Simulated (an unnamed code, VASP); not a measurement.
## Cross-check of LuH2 between VASP and the unnamed code

One calculation is typed for both programs; each brings its own data sets. How far apart do they land? The cell is taken from a series of runs on this material, whose earlier steps may have relaxed, scaled, displaced or heated it; both programs get it as it stands.

Main program and level: unnamed code; plane waves, with VASP 6.6.1 beside it; BLYP.

### 1. The starting structure

It takes space group Fm-3m (No. 225, cubic). Conventional cell: a = 5.033 Å, b = 5.033 Å, c = 5.033 Å, α = 90.00°, β = 90.00°, γ = 90.00°. Lu has 8 H at 2.18 Å nearest. H has 4 Lu at 2.18 Å nearest. Farther neighbours are not listed.

### 2. VASP: relaxation of cell and atoms, BLYP

The relaxed volume is the usual yardstick between codes: in a stiff, nearly cubic crystal its relative difference is about their pressure difference at one cell divided by the bulk modulus.

Lines of VASP's logs that name or quote its potential files are left out.

Contents of INCAR:

```
AGGAC    = 1.0          
AGGAX    = 1.0          
ALDAC    = 0.0          
ALDAX    = 1.0          
ALGO     = Normal         # electronic algorithm
EDIFF    = 1E-7           # SCF threshold, eV
EDIFFG   = -0.005         # ionic threshold
ENCUT    = 600            # plane-wave cutoff, eV
GGA      = B5             # functional
IBRION   = 2              # ionic algorithm
ISIF     = 3              # what is computed and relaxed
ISMEAR   = 0              # smearing method
LASPH    = True           # aspherical terms in the spheres
LCHARG   = False          # write CHGCAR
LREAL    = False          # projectors in reciprocal space
LWAVE    = False          # write WAVECAR
NELM     = 60             # most SCF steps
NSW      = 80             # ionic steps
PREC     = Accurate       # precision mode
SIGMA    = 0.1            # smearing width, eV
```

Contents of POSCAR:

```
LuH2
1.0
    0.0000000000      2.5165000000      2.5165000000
    2.5165000000      0.0000000000      2.5165000000
    2.5165000000      2.5165000000      0.0000000000
Lu H
1 2
Direct
    0.0000000000      0.0000000000      0.0000000000
    0.2500000000      0.2500000000      0.2500000000
    0.7500000000      0.7500000000      0.7500000000
```

Contents of KPOINTS:

```
k-points
0
Gamma
  12 12 12
```

PAW data sets: Lu and H (PBE family, release 64).

Started as:

```bash
$ mpirun -np 1 vasp_std > vasp.out
```

Numbers of over 12 decimals in the logs are rounded to 6 here.

Log:

```text
[banner, memory and clock lines left out]
POSCAR found type information on POSCAR LuH
 POSCAR found :  2 types and       3 ions
|                                                                             |
|                                                                             |
|     You enforced a specific xc type in the INCAR file but a different       |
|     [... a line on the potential file left out ...]
|     I HOPE YOU KNOW WHAT YOU ARE DOING!                                     |
|                                                                             |

 LDA part: xc-table for (Slater(with rela. corr.)+VWN5), standard interpolation
 POSCAR, INCAR and KPOINTS ok, starting setup
 FFT: planning ... GRIDC
 FFT: planning ... GRID_SOFT
 FFT: planning ... GRID
 WAVECAR not read
 entering main loop
N       E                     dE             d eps       ncg     rms          rms(c)
DAV:   1     0.977254483905E+02    0.97725E+02   -0.12256E+04  2968   0.564E+03
DAV:   2    -0.657460705899E+01   -0.10430E+03   -0.10292E+03  2500   0.383E+02
DAV:   3    -0.129496846465E+02   -0.63751E+01   -0.63365E+01  2968   0.844E+01
DAV:   4    -0.132335722106E+02   -0.28389E+00   -0.28336E+00  4076   0.127E+01
DAV:   5    -0.132360656081E+02   -0.24934E-02   -0.24926E-02  3178   0.131E+00    0.786E+00
DAV:   6    -0.124201698152E+02    0.81590E+00   -0.16813E+00  4183   0.292E+01    0.384E+00
DAV:   7    -0.122091415538E+02    0.21103E+00   -0.62187E-01  3752   0.105E+01    0.717E-01
DAV:   8    -0.122135471442E+02   -0.44056E-02   -0.99843E-02  3127   0.244E+00    0.259E-01
DAV:   9    -0.122146089822E+02   -0.10618E-02   -0.50475E-03  3981   0.119E+00    0.605E-02
DAV:  10    -0.122146579136E+02   -0.48931E-04   -0.81543E-04  3810   0.402E-01    0.497E-02
DAV:  11    -0.122146935253E+02   -0.35612E-04   -0.10355E-04  3066   0.101E-01    0.176E-02
DAV:  12    -0.122146889540E+02    0.45714E-05   -0.25043E-05  4351   0.992E-02    0.428E-03
DAV:  13    -0.122146891980E+02   -0.24401E-06   -0.37134E-06  3991   0.341E-02    0.125E-03
DAV:  14    -0.122146890281E+02    0.16986E-06   -0.25256E-07  3067   0.698E-03    0.328E-04
DAV:  15    -0.122146890257E+02    0.23783E-08   -0.60028E-08  1966   0.154E-03
   1 F= -.12214689E+02 E0= -.12213485E+02  d E =-.122147E+02
       N       E                     dE             d eps       ncg     rms          rms(c)
DAV:   1    -0.128162571233E+02   -0.60157E+00   -0.64328E+00  4394   0.575E+01    0.626E+00
DAV:   2    -0.122131028960E+02    0.60315E+00   -0.18719E+00  4332   0.320E+01    0.146E+00
DAV:   3    -0.121862180378E+02    0.26885E-01   -0.33240E-01  3846   0.568E+00    0.541E-01
DAV:   4    -0.122049812062E+02   -0.18763E-01   -0.48655E-02  4470   0.409E+00    0.448E-01
DAV:   5    -0.122212384522E+02   -0.16257E-01   -0.29677E-02  4697   0.166E+00    0.735E-02
DAV:   6    -0.122212690214E+02   -0.30569E-04   -0.11289E-03  3679   0.687E-01    0.455E-02
DAV:   7    -0.122213985070E+02   -0.12949E-03   -0.32636E-04  4608   0.248E-01    0.151E-02
DAV:   8    -0.122213961789E+02    0.23281E-05   -0.24477E-05  4097   0.997E-02    0.587E-03
DAV:   9    -0.122213965187E+02   -0.33980E-06   -0.31417E-06  3404   0.161E-02    0.118E-03
DAV:  10    -0.122213965061E+02    0.12596E-07   -0.14882E-07  2563   0.752E-03
   2 F= -.12221397E+02 E0= -.12220189E+02  d E =-.670748E-02
       N       E                     dE             d eps       ncg     rms          rms(c)
DAV:   1    -0.122349122833E+02   -0.13516E-01   -0.14574E-01  4297   0.880E+00    0.851E-01
DAV:   2    -0.122220276831E+02    0.12885E-01   -0.38309E-02  4314   0.700E+00    0.246E-01
DAV:   3    -0.122209113872E+02    0.11163E-02   -0.63977E-03  3839   0.796E-01    0.600E-02
DAV:   4    -0.122212018612E+02   -0.29047E-03   -0.80727E-04  4468   0.560E-01    0.500E-02
DAV:   5    -0.122215163846E+02   -0.31452E-03   -0.62433E-04  4712   0.282E-01    0.165E-02
DAV:   6    -0.122215257765E+02   -0.93919E-05   -0.24806E-05  3779   0.755E-02    0.923E-03
DAV:   7    -0.122215311129E+02   -0.53364E-05   -0.82424E-06  4609   0.349E-02    0.261E-03
DAV:   8    -0.122215315245E+02   -0.41154E-06   -0.60780E-07  3776   0.178E-02    0.477E-04
DAV:   9    -0.122215315728E+02   -0.48306E-07   -0.79656E-08  2092   0.391E-03
   3 F= -.12221532E+02 E0= -.12220323E+02  d E =-.684255E-02
[... lines that VASP prints between these steps are left out, but for these:]
 reached required accuracy - stopping structural energy minimisation
```

From OUTCAR (step 2):

```text
 ion  position               nearest neighbor table
   1  0.000  0.000  0.000-   3 2.18   3 2.18   3 2.18   2 2.18   2 2.18   2 2.18   3 2.18   2 2.18

   2  0.250  0.250  0.250-   1 2.18   1 2.18   1 2.18   1 2.18
   3  0.750  0.750  0.750-   1 2.18   1 2.18   1 2.18   1 2.18

----------------------------------------------------------------------------------------

  volume of cell :      31.8728

  direct lattice vectors                    reciprocal lattice vectors
     0.000000000  2.516500000  2.516500000    -0.198688655  0.198688655  0.198688655
     2.516500000  0.000000000  2.516500000     0.198688655 -0.198688655  0.198688655
     2.516500000  2.516500000  0.000000000     0.198688655  0.198688655 -0.198688655

 Following reciprocal coordinates:
            Coordinates               Weight
  0.000000  0.000000  0.000000      1.000000
  0.083333  0.000000  0.000000      8.000000
  0.166667  0.000000  0.000000      8.000000
  0.250000  0.000000  0.000000      8.000000
  0.333333  0.000000  0.000000      8.000000
  0.416667  0.000000  0.000000      8.000000
  0.500000  0.000000  0.000000      4.000000
  0.083333  0.083333  0.000000      6.000000
  0.166667  0.083333  0.000000     24.000000
  0.250000  0.083333  0.000000     24.000000
  0.333333  0.083333  0.000000     24.000000
  0.416667  0.083333  0.000000     24.000000
  0.500000  0.083333  0.000000     24.000000
 -0.416667  0.083333  0.000000     24.000000
 -0.333333  0.083333  0.000000     24.000000
 -0.250000  0.083333  0.000000     24.000000
 -0.166667  0.083333  0.000000     24.000000
 -0.083333  0.083333  0.000000     12.000000
  0.166667  0.166667  0.000000      6.000000
  0.250000  0.166667  0.000000     24.000000
  0.333333  0.166667  0.000000     24.000000
  0.416667  0.166667  0.000000     24.000000
  0.500000  0.166667  0.000000     24.000000
 -0.416667  0.166667  0.000000     24.000000
 [... further k-points ...]
[...]
6      -2.3263      2.00000
      7      -2.0534      2.00000
      8      -2.0525      2.00000
      9      -2.0284      2.00000
     10      -2.0026      2.00000
     11      -1.9962      2.00000
     12      -1.9875      2.00000
     13      -1.0378      2.00000
     14       4.1264      0.00000
     15       4.6508      0.00000
     16       8.2318      0.00000
     17       8.4705      0.00000

 k-point    14 :      -0.4167    0.0833    0.0000
  band No.  band energies     occupation
      1     -53.0558      2.00000
      2     -24.1763      2.00000
      3     -23.8734      2.00000
      4     -23.8530      2.00000
      5      -3.5325      2.00000
      6      -2.3288      2.00000
      7      -2.0539      2.00000
      8      -2.0499      2.00000
      9      -2.0280      2.00000
     10      -2.0027      2.00000
     11      -1.9991      2.00000
     12      -1.9873      2.00000
     13      -1.0315      2.00000
     14       4.1605      0.00000
     15       4.6705      0.00000
     16       8.0033      0.00000
     17       8.4471      0.00000

 k-point    15 :      -0.3333    0.0833    0.0000
  band No.  band energies     occupation
      1     -53.0586      2.00000
      2     -24.1232      2.00000
      3     -23.8684      2.00000
      4     -23.8420      2.00000
      5      -3.9108      2.00000
      6      -2.3418      2.00000
      7      -2.0489      2.00000
      8      -2.0412      2.00000
      9      -2.0319      2.00000
     10      -2.0088      2.00000
     11      -2.0079      2.00000
     12      -1.9871      2.00000
     13      -0.9174      2.00000
     14       4.3328      0.00000
     15       4.8097      0.00000
     16       7.2005      0.00000
     17       8.0945      0.00000

 k-point    16 :      -0.2500    0.0833    0.0000
  band No.  band energies     occupation
      1     -53.0629      2.00000
      2     -24.0384      2.00000
      3     -23.8562      2.00000
      4     -23.8284      2.00000
      5      -4.5339      2.00000
      6      -2.3513      2.00000
      7      -2.0475      2.00000
      8      -2.0344      2.00000
      9      -2.0317      2.00000
     10      -2.0180      2.00000
     11      -2.0127      2.00000
     12      -1.9873      2.00000
     13      -0.5345      2.00000
     14       4.5605      0.00000
     15       4.9816      0.00000
     16       6.5097      0.00000
     17       7.4986      0.00000

 [... further k-points ...]

------------------------ aborting loop because EDIFF is reached ----------------------------------------

  FORCE on cell =-STRESS in cart. coord.  units (eV):
  Direction    XX          YY          ZZ          XY          YZ          ZX
  --------------------------------------------------------------------------------------
  augment    98.16000    98.16000    98.16000    -0.00004    -0.00004    -0.00004
  -------------------------------------------------------------------------------------
  Total        0.0024151      0.0024151      0.0024151     -0.0000000      0.0000000      0.0000000
  in kB        0.1181233      0.1181233      0.1181233     -0.0000000      0.0000000      0.0000000
  external PRESSURE =       0.1181233 kB  Pullay stress =       0.0000000 kB

 VOLUME and BASIS-vectors are now :
 -----------------------------------------------------------------------------
  energy-cutoff  :      600.00
  volume of cell :       32.76
      direct lattice vectors                 reciprocal lattice vectors
    -0.000000000  2.539559673  2.539559673    -0.196884525  0.196884525  0.196884525
     2.539559673 -0.000000000  2.539559673     0.196884525 -0.196884525  0.196884525
     2.539559673  2.539559673  0.000000000     0.196884525  0.196884525 -0.196884525

 POSITION                                       TOTAL-FORCE (eV/Angst)
 -----------------------------------------------------------------------------------
     -0.00000      0.00000      0.00000         0.000000      0.000000      0.000000
      1.26978      1.26978      1.26978        -0.000000     -0.000000     -0.000000
      3.80934      3.80934      3.80934        -0.000000     -0.000000      0.000000
 -----------------------------------------------------------------------------------
    total drift:                               -0.000000     -0.000000     -0.000000

  FREE ENERGIE OF THE ION-ELECTRON SYSTEM (eV)
  ---------------------------------------------------
  free  energy   TOTEN  =       -12.2215315728 eV

  energy  without entropy=      -12.2191147984  energy(sigma->0) =      -12.22032319

 reached required accuracy - stopping structural energy minimisation

[... 8 further parts left out ...]
```

[end of part 1 of 2]

[Lines on the potential files, build, host, timing and source positions are cut from VASP's logs without a mark.]

[Logs are printed without paths, hosts, clocks, repeated set-up lines and the standing remarks that a program may print on its own settings, such as how far it seeks lower states.]

[Hosts, paths, dates, database ids (printed as entryN), source tags and the programs' standing remarks are cut or masked in the printed files.]

[VASP runs that did not converge can be left out without a line of their own.]
